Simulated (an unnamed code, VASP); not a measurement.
# Cross-check of PtS2 between VASP and the unnamed code, part 2 of 2

One calculation is typed for both programs; each brings its own data sets. How far apart do they land? The two relaxations start from unlike cells of this crystal (the structure described is the unnamed code's start), so only their ends are compared.

VASP 6.6.1 and the unnamed code.

So far: Starting point; VASP: relaxation of cell and atoms, BLYP with D3(BJ); the unnamed code: relaxation of cell and atoms, BLYP with D3(BJ); Comparison.

## 5. VASP: relaxation of cell and atoms, PBEsol with D3(BJ)

Level of this step: PBEsol with D3(BJ); plane waves and PAW (Pt, S) (VASP).

The relaxed volume is the usual yardstick between codes: in a stiff, nearly cubic crystal its relative difference is about their pressure difference at one cell divided by the bulk modulus.

Input file INCAR:

```
SYSTEM = PtS2
PREC = Accurate
ENCUT = 500
EDIFF = 1E-07
NELM = 120
ISMEAR = 0
SIGMA = 0.02
LREAL = .FALSE.
ALGO = Normal
GGA = PS
IVDW = 12
NBANDS = 17
LASPH = .TRUE.
LORBIT = 11
LWAVE = .FALSE.
LCHARG = .FALSE.
ISIF = 3
IBRION = 2
NSW = 80
EDIFFG = -0.005
GGA_COMPAT = .FALSE.
NELMIN = 4
KPAR = 2
```

Input file POSCAR:

```
PtS2
1.0
    3.5554192389      0.0000000000      0.0000000000
   -1.7777096194      3.0790831702      0.0000000000
    0.0000000000      0.0000000000      4.4139709639
Pt S
1 2
Direct
    0.0000000000      0.0000000000      0.0000000000
    0.3333333333      0.6666666667      0.2693884466
    0.6666666667      0.3333333333      0.7306115534
```

Input file KPOINTS:

```
Automatic mesh
0
Gamma
9 9 6
0 0 0
```

The projector-augmented-wave data sets are Pt and S (PBE family, release 64).

The run is started by

```
> mpirun -np 2 vasp_std
```

Numbers of over 12 decimals in the logs are rounded to 6 here.

The program printed:

```text
[banner, memory and clock lines left out]
running    2 mpi-ranks, on    1 nodes
[...]
[... a notice as in an earlier step ...]

 LDA part: xc-table for (Slater+PW92), standard interpolation
 POSCAR, INCAR and KPOINTS ok, starting setup
[...]
entering main loop
       N       E                     dE             d eps       ncg     rms          rms(c)
DAV:   1     0.106885072440E+03    0.10689E+03   -0.10365E+04  2140   0.113E+03
DAV:   2    -0.135268077513E+02   -0.12041E+03   -0.11720E+03  2590   0.229E+02
DAV:   3    -0.181752459570E+02   -0.46484E+01   -0.46206E+01  2613   0.464E+01
DAV:   4    -0.182179933330E+02   -0.42747E-01   -0.42729E-01  2788   0.494E+00
[...]
DAV:  12    -0.169513218648E+02   -0.47707E-06   -0.51304E-06  2492   0.218E-02    0.926E-03
DAV:  13    -0.169513222288E+02   -0.36405E-06   -0.87272E-07  2647   0.678E-03    0.354E-03
DAV:  14    -0.169513222722E+02   -0.43353E-07   -0.77810E-08  1245   0.185E-03
   1 F= -.18188943E+02 E0= -.18188890E+02  d E =-.181889E+02
[...]
N       E                     dE             d eps       ncg     rms          rms(c)
DAV:   1    -0.169512682699E+02    0.53959E-04   -0.74932E-04  2149   0.182E-01    0.255E-02
DAV:   2    -0.169512582277E+02    0.10042E-04   -0.38589E-05  2363   0.535E-02    0.123E-02
DAV:   3    -0.169512563222E+02    0.19055E-05   -0.43411E-06  2795   0.179E-02    0.563E-03
DAV:   4    -0.169512557424E+02    0.57974E-06   -0.15856E-06  2355   0.870E-03    0.286E-03
DAV:   5    -0.169512557785E+02   -0.36127E-07   -0.14699E-07  1667   0.268E-03
   2 F= -.18188950E+02 E0= -.18188897E+02  d E =-.683810E-05
 trial-energy change:   -0.000007  1 .order   -0.000007   -0.000009   -0.000005
 step:   2.3834(harm=  2.3834)  dis= 0.00002  next Energy=   -18.188954 (dE=-0.107E-04)
 reached required accuracy - stopping structural energy minimisation
```

Parts of OUTCAR (step 5):

```text
 Edisp (eV)   -1.23762

 Edisp (eV)   -1.23769

  Total       0.00130     0.00130    -0.01474     0.00000     0.00000    -0.00000
  in kB       0.04325     0.04325    -0.48887     0.00000     0.00000    -0.00000
  external pressure =       -0.13 kB  Pullay stress =        0.00 kB

 POSITION                                       TOTAL-FORCE (eV/Angst)
 -----------------------------------------------------------------------------------
      0.00000      0.00000      0.00000        -0.000000      0.000000      0.000000
     -0.00000      2.05300      1.18869         0.000000     -0.000000      0.000954
      1.77795      1.02650      3.22383        -0.000000      0.000000     -0.000954
 -----------------------------------------------------------------------------------
    total drift:                               -0.000000      0.000000      0.000000

  FREE ENERGIE OF THE ION-ELECTRON SYSTEM (eV)
  ---------------------------------------------------
  free  energy   TOTEN  =       -18.1889502913 eV

  energy  without entropy=      -18.1888432211  energy(sigma->0) =      -18.18889676

[... 2 parts as in an earlier step ...]

[... 2 further parts left out ...]
[key lines of the parts left out:]
E-fermi :   8.9681
```

The k-mesh is coarse for a metal.

## 6. The unnamed code: relaxation of cell and atoms, PBEsol with D3(BJ)

Its own start cell and the same functional, mesh and smearing now go to the unnamed code, which takes its cutoff from its data sets.

The two relaxations start from unlike cells of this crystal, so only their ends are compared.

Input file input.yaml:

```yaml
crystal:
  lattice:
    - [3.5432, 0.0, 0.0]
    - [-1.7716, 3.0685012107, 0.0]
    - [0.0, 0.0, 5.0388]
  atoms:
    - { symbol: Pt, position: [0.0, 0.0, 0.0] }
    - { symbol: S, position: [0.3333333333, 0.6666666667, 0.227] }
    - { symbol: S, position: [0.6666666667, 0.3333333333, 0.773] }
kpoints:
  mp_grid: { grid: [9, 9, 6] }
hamiltonian:
  xc: pbesol
  dispersion: d3bj
scf:
  occupations: { method: gaussian, width: 0.02 }
output:
  forces: true
  stress: true
  eigenvalues: true
relax:
  adjacent_minimum: "off"
  f_tol: 0.005
  max_steps: 60
  cell: { stress_tol: 0.03 }
```

The run is started by

```
> dft run input.yaml --threads 4 --pin off --max-ram 8192MiB --backend cpu --events-out ev --progress --plain --runs-dir out
```

The program printed:

```text
[...]
Crystal: 3 atoms, lattice volume = 54.783 Å³
Basis set: ecut = 420 eV, 1043 PW (Γ), exchange–correlation on 48×48×72 points (8 copies of the dense FFT grid, shifted against one another)
Bands: 19, of which v1, the nominal top of the filled ones, is band 15 counted from 1 (14 counted from 0)
Symmetry: 12 space group operations
[...]
k-points: 62 of 486
[...]
--- Relaxed structure (6 steps of the walk, 6 accepted, 1 SCFs on fresh bases) ---
[...]
cell:  # Å, volume = 48.2813 Å³
    - [3.558681, 0, 3.1986401190800313e-17]
    - [-1.779341, 3.081909, -1.599320059540015e-17]
    - [4.548799907425952e-17, 0, 4.402205]
  atoms:
    - { symbol: Pt, position: [0, 0, -1.836123390200637e-18] }
    - { symbol: S, position: [0.333333, 0.666667, 0.270035] }
    - { symbol: S, position: [0.666667, 0.333333, 0.729965] }
[key lines of the parts left out:]
SCF converged after 6 iterations
Free energy (F): -14156.078088 eV
Fermi energy:    13.754538 eV
P = ⅓ Tr σ = 0.0027 GPa (0.027 kbar)
```

The job ended after 5.7 s (4 threads of Arm Neoverse V2, shared host; peak memory 0.39 GiB).

## 7. Comparison

What differs besides the data sets and the points named for the pairs above, as far as they apply: the data sets hold 30 valence electrons in the unnamed code (on its default PAW (the set named soft_2) files) and 22 in VASP. Total energies have different zeros and are not compared.

Both answers:

```csv
quantity,unnamed code,VASP,difference
volume (Å³),48.28,48.32,-0.08 %
"edge a after relaxation, in the typed setting (Å)",3.559,3.556,+0.08 %
"edge c after relaxation, in the typed setting (Å)",4.402,4.412,-0.23 %
```

## 8. VASP: relaxation of cell and atoms, BLYP

The relaxed volume is the usual yardstick between codes: in a stiff, nearly cubic crystal its relative difference is about their pressure difference at one cell divided by the bulk modulus.

Changes to INCAR since step 5:

```diff
@@ -9,4 +9,7 @@
 ALGO = Normal
-GGA = PS
-IVDW = 12
+GGA = B5
+ALDAX = 1
+AGGAX = 1
+AGGAC = 1
+ALDAC = 0
 NBANDS = 17
@@ -22,2 +25,3 @@
 NELMIN = 4
+EFERMI = MIDGAP
 KPAR = 2
```

Input file POSCAR:

```
PtS2
1.0
    3.6424341063      0.0000000000      0.0000000000
   -1.8212170532      3.1544402407      0.0000000000
    0.0000000000      0.0000000000      6.6783951741
Pt S
1 2
Direct
    0.0000000000      0.0000000000      0.0000000000
    0.3333333333      0.6666666667      0.1868071585
    0.6666666667      0.3333333333      0.8131928415
```

KPOINTS is that of step 5.

The run is started by

```
> mpirun -np 2 vasp_std
```

The program printed:

```text
[banner, memory and clock lines left out]
running    2 mpi-ranks, on    1 nodes
[...]
[... a notice as in an earlier step ...]

 LDA part: xc-table for (Slater(with rela. corr.)+VWN5), standard interpolation
 POSCAR, INCAR and KPOINTS ok, starting setup
[...]
entering main loop
       N       E                     dE             d eps       ncg     rms          rms(c)
DAV:   1     0.118314738962E+03    0.11831E+03   -0.96529E+03  2108   0.107E+03
DAV:   2    -0.850527182047E+01   -0.12682E+03   -0.12284E+03  2669   0.214E+02
DAV:   3    -0.149599136489E+02   -0.64546E+01   -0.64152E+01  2670   0.519E+01
DAV:   4    -0.150497078002E+02   -0.89794E-01   -0.89751E-01  2727   0.654E+00
[...]
DAV:  13    -0.134272739498E+02    0.10582E-06   -0.27044E-06  2335   0.116E-02    0.191E-03
DAV:  14    -0.134272742173E+02   -0.26748E-06   -0.15088E-07  2438   0.335E-03    0.105E-03
DAV:  15    -0.134272742767E+02   -0.59410E-07   -0.39286E-08  1459   0.132E-03
   1 F= -.13427274E+02 E0= -.13427274E+02  d E =-.134273E+02
[... from here on, the cycles between the ionic steps are left out ...]
   2 F= -.13427357E+02 E0= -.13427357E+02  d E =-.830366E-04
   3 F= -.13427374E+02 E0= -.13427374E+02  d E =-.997659E-04
  18 F= -.13432464E+02 E0= -.13432464E+02  d E =-.141222E-02
  19 F= -.13432819E+02 E0= -.13432819E+02  d E =-.354830E-03
  20 F= -.13433550E+02 E0= -.13433550E+02  d E =-.108620E-02
  21 F= -.13433318E+02 E0= -.13433318E+02  d E =-.854345E-03
  22 F= -.13433728E+02 E0= -.13433728E+02  d E =-.126429E-02
  23 F= -.13433729E+02 E0= -.13433729E+02  d E =-.126544E-02
  24 F= -.13433747E+02 E0= -.13433747E+02  d E =-.178617E-04
  25 F= -.13433749E+02 E0= -.13433749E+02  d E =-.199850E-04
  26 F= -.13433762E+02 E0= -.13433762E+02  d E =-.126083E-04
 trial-energy change:   -0.000013  1 .order   -0.000012   -0.000016   -0.000009
 step:   1.2770(harm=  1.2770)  dis= 0.00009  next Energy=   -13.433768 (dE=-0.187E-04)
 reached required accuracy - stopping structural energy minimisation
```

OUTCAR, selected parts (step 8):

```text
  Total       -0.0141442     -0.0141442      0.0079851      0.0000000      0.0000000     -0.0000000
  in kB       -0.2539732     -0.2539732      0.1433802      0.0000000      0.0000000     -0.0000000
  external PRESSURE =      -0.1215221 kB  Pullay stress =       0.0000000 kB

 POSITION                                       TOTAL-FORCE (eV/Angst)
 -----------------------------------------------------------------------------------
      0.00000      0.00000      0.00000         0.000000      0.000000     -0.000000
     -0.00000      2.10259      1.24881        -0.000000     -0.000000      0.000980
      1.82089      1.05129      6.51974         0.000000      0.000000     -0.000980
 -----------------------------------------------------------------------------------
    total drift:                                0.000000     -0.000000      0.000000

  FREE ENERGIE OF THE ION-ELECTRON SYSTEM (eV)
  ---------------------------------------------------
  free  energy   TOTEN  =       -13.4337618370 eV

  energy  without entropy=      -13.4337618370  energy(sigma->0) =      -13.43376184

[... 2 parts as in an earlier step ...]

[... 2 further parts left out ...]
[key lines of the parts left out:]
E-fermi :   2.2468
```

After so large a change of volume the plane waves of the start cell no longer fit, so the final stress carries a basis-set error.

## 9. The unnamed code: relaxation of cell and atoms, BLYP

Its own start cell and the same functional (in two slightly different forms), mesh and smearing now go to the unnamed code, which takes its cutoff from its data sets.

The two relaxations start from unlike cells of this crystal, so only their ends are compared.

Changes to input.yaml since step 6:

```diff
@@ -12,4 +12,3 @@
 hamiltonian:
-  xc: pbesol
-  dispersion: d3bj
+  xc: blyp
 scf:
```

The run is started by

```
> dft run input.yaml --threads 4 --pin off --max-ram 8192MiB --backend cpu --events-out ev --progress --plain --runs-dir out
```

The program printed:

```text
[...]
Crystal: 3 atoms, lattice volume = 54.783 Å³
Basis set: ecut = 420 eV, 1043 PW (Γ), exchange–correlation on 48×48×72 points (8 copies of the dense FFT grid, shifted against one another)
Bands: 19, of which v1, the nominal top of the filled ones, is band 15 counted from 1 (14 counted from 0)
Symmetry: 12 space group operations
[...]
k-points: 62 of 486
[...]
--- Relaxed structure (35 steps of the walk, 34 accepted, 6 SCFs on fresh bases) ---
[...]
cell:  # Å, volume = 105.4405 Å³
    - [3.640882, 0, -2.2300577137247166e-16]
    - [-1.820441, 3.153097, 1.1150288568623595e-16]
    - [-3.1713746917746664e-16, 0, 9.184666]
  atoms:
    - { symbol: Pt, position: [0, 0, 4.733755615361017e-19] }
    - { symbol: S, position: [0.333333, 0.666667, 0.135958] }
    - { symbol: S, position: [0.666667, 0.333333, 0.864042] }
[key lines of the parts left out:]
SCF converged after 9 iterations
Free energy (F): -14363.420393 eV
Fermi energy:    3.261366 eV
P = ⅓ Tr σ = -0.0027 GPa (-0.027 kbar)
```

It took 49 s on 4 threads of Arm Neoverse V2, shared host; peak memory 0.47 GiB.

## 10. Side by side

What differs besides the data sets and the points named for the pairs above, as far as they apply: the data sets hold 30 valence electrons in the unnamed code (on its default PAW (the set named soft_2) files) and 22 in VASP. Total energies have different zeros and are not compared.

The two programs side by side:

```csv
quantity,unnamed code,VASP,difference
volume (Å³),105.44,89.23,+18.17 %
"edge a after relaxation, in the typed setting (Å)",3.641,3.642,-0.02 %
"edge c after relaxation, in the typed setting (Å)",9.185,7.769,+18.23 %
```

## 11. Further runs

Further runs change the set-up of one program: the unnamed code's method, potentials or start, or VASP's data sets, cutoff or form of LDA. The table gives the unnamed code less VASP for each quantity, since a change that brings one quantity closer may part another.

```csv
run,volume (%),"edge a after relaxation, in the typed setting (%)","edge c after relaxation, in the typed setting (%)"
as above,18,-0.025,18
VASP with the data sets Pt_sv_GW and S,53,0.16,53
```

## 12. What came out

```yaml
difference_in_volume_relaxation_of_cell_and_atoms_blyp_with_d3_bj: -0.069 %
difference_in_edge_c_after_relaxation_in_the_typed_setting_relaxation_of_cell_and_atoms_pbesol_with_d3_bj: -0.23 %
difference_in_edge_c_after_relaxation_in_the_typed_setting_relaxation_of_cell_and_atoms_blyp: 18 %
```

What this shows: The difference in edge c after relaxation, in the typed setting is 18 % (relaxation of cell and atoms, BLYP), beyond the 1.2 % picked in this series as the mark of a large difference, as far as the stopping tolerances let one tell. The data sets hold unlike numbers of valence electrons (30 in the unnamed code and 22 in VASP), so part of the differences may come from the potentials. The two walks of the relaxation of cell and atoms, BLYP pair probably ended in different structures or states, so their differences don't measure the programs' agreement. Relaxation of cell and atoms, BLYP, VASP with the data sets Pt_sv_GW and S: the difference in volume goes from 18 to 53 %; the difference in edge a after relaxation, in the typed setting goes from -0.025 to 0.16 %; the difference in edge c after relaxation, in the typed setting goes from 18 to 53 %. 1 further pair of this series is not shown here. Such differences can come from data sets, numerical settings and the points named under the comparisons, not from the functional's error against experiment.

[Lines on the potential files, build, host, timing and source positions are cut from VASP's logs without a mark.]

[Logs are printed without paths, hosts, clocks, repeated set-up lines and the standing remarks that a program may print on its own settings, such as how far it seeks lower states.]

[Hosts, paths, dates, database ids (printed as entryN), source tags and the programs' standing remarks are cut or masked in the printed files.]

[VASP runs that did not converge can be left out without a line of their own.]
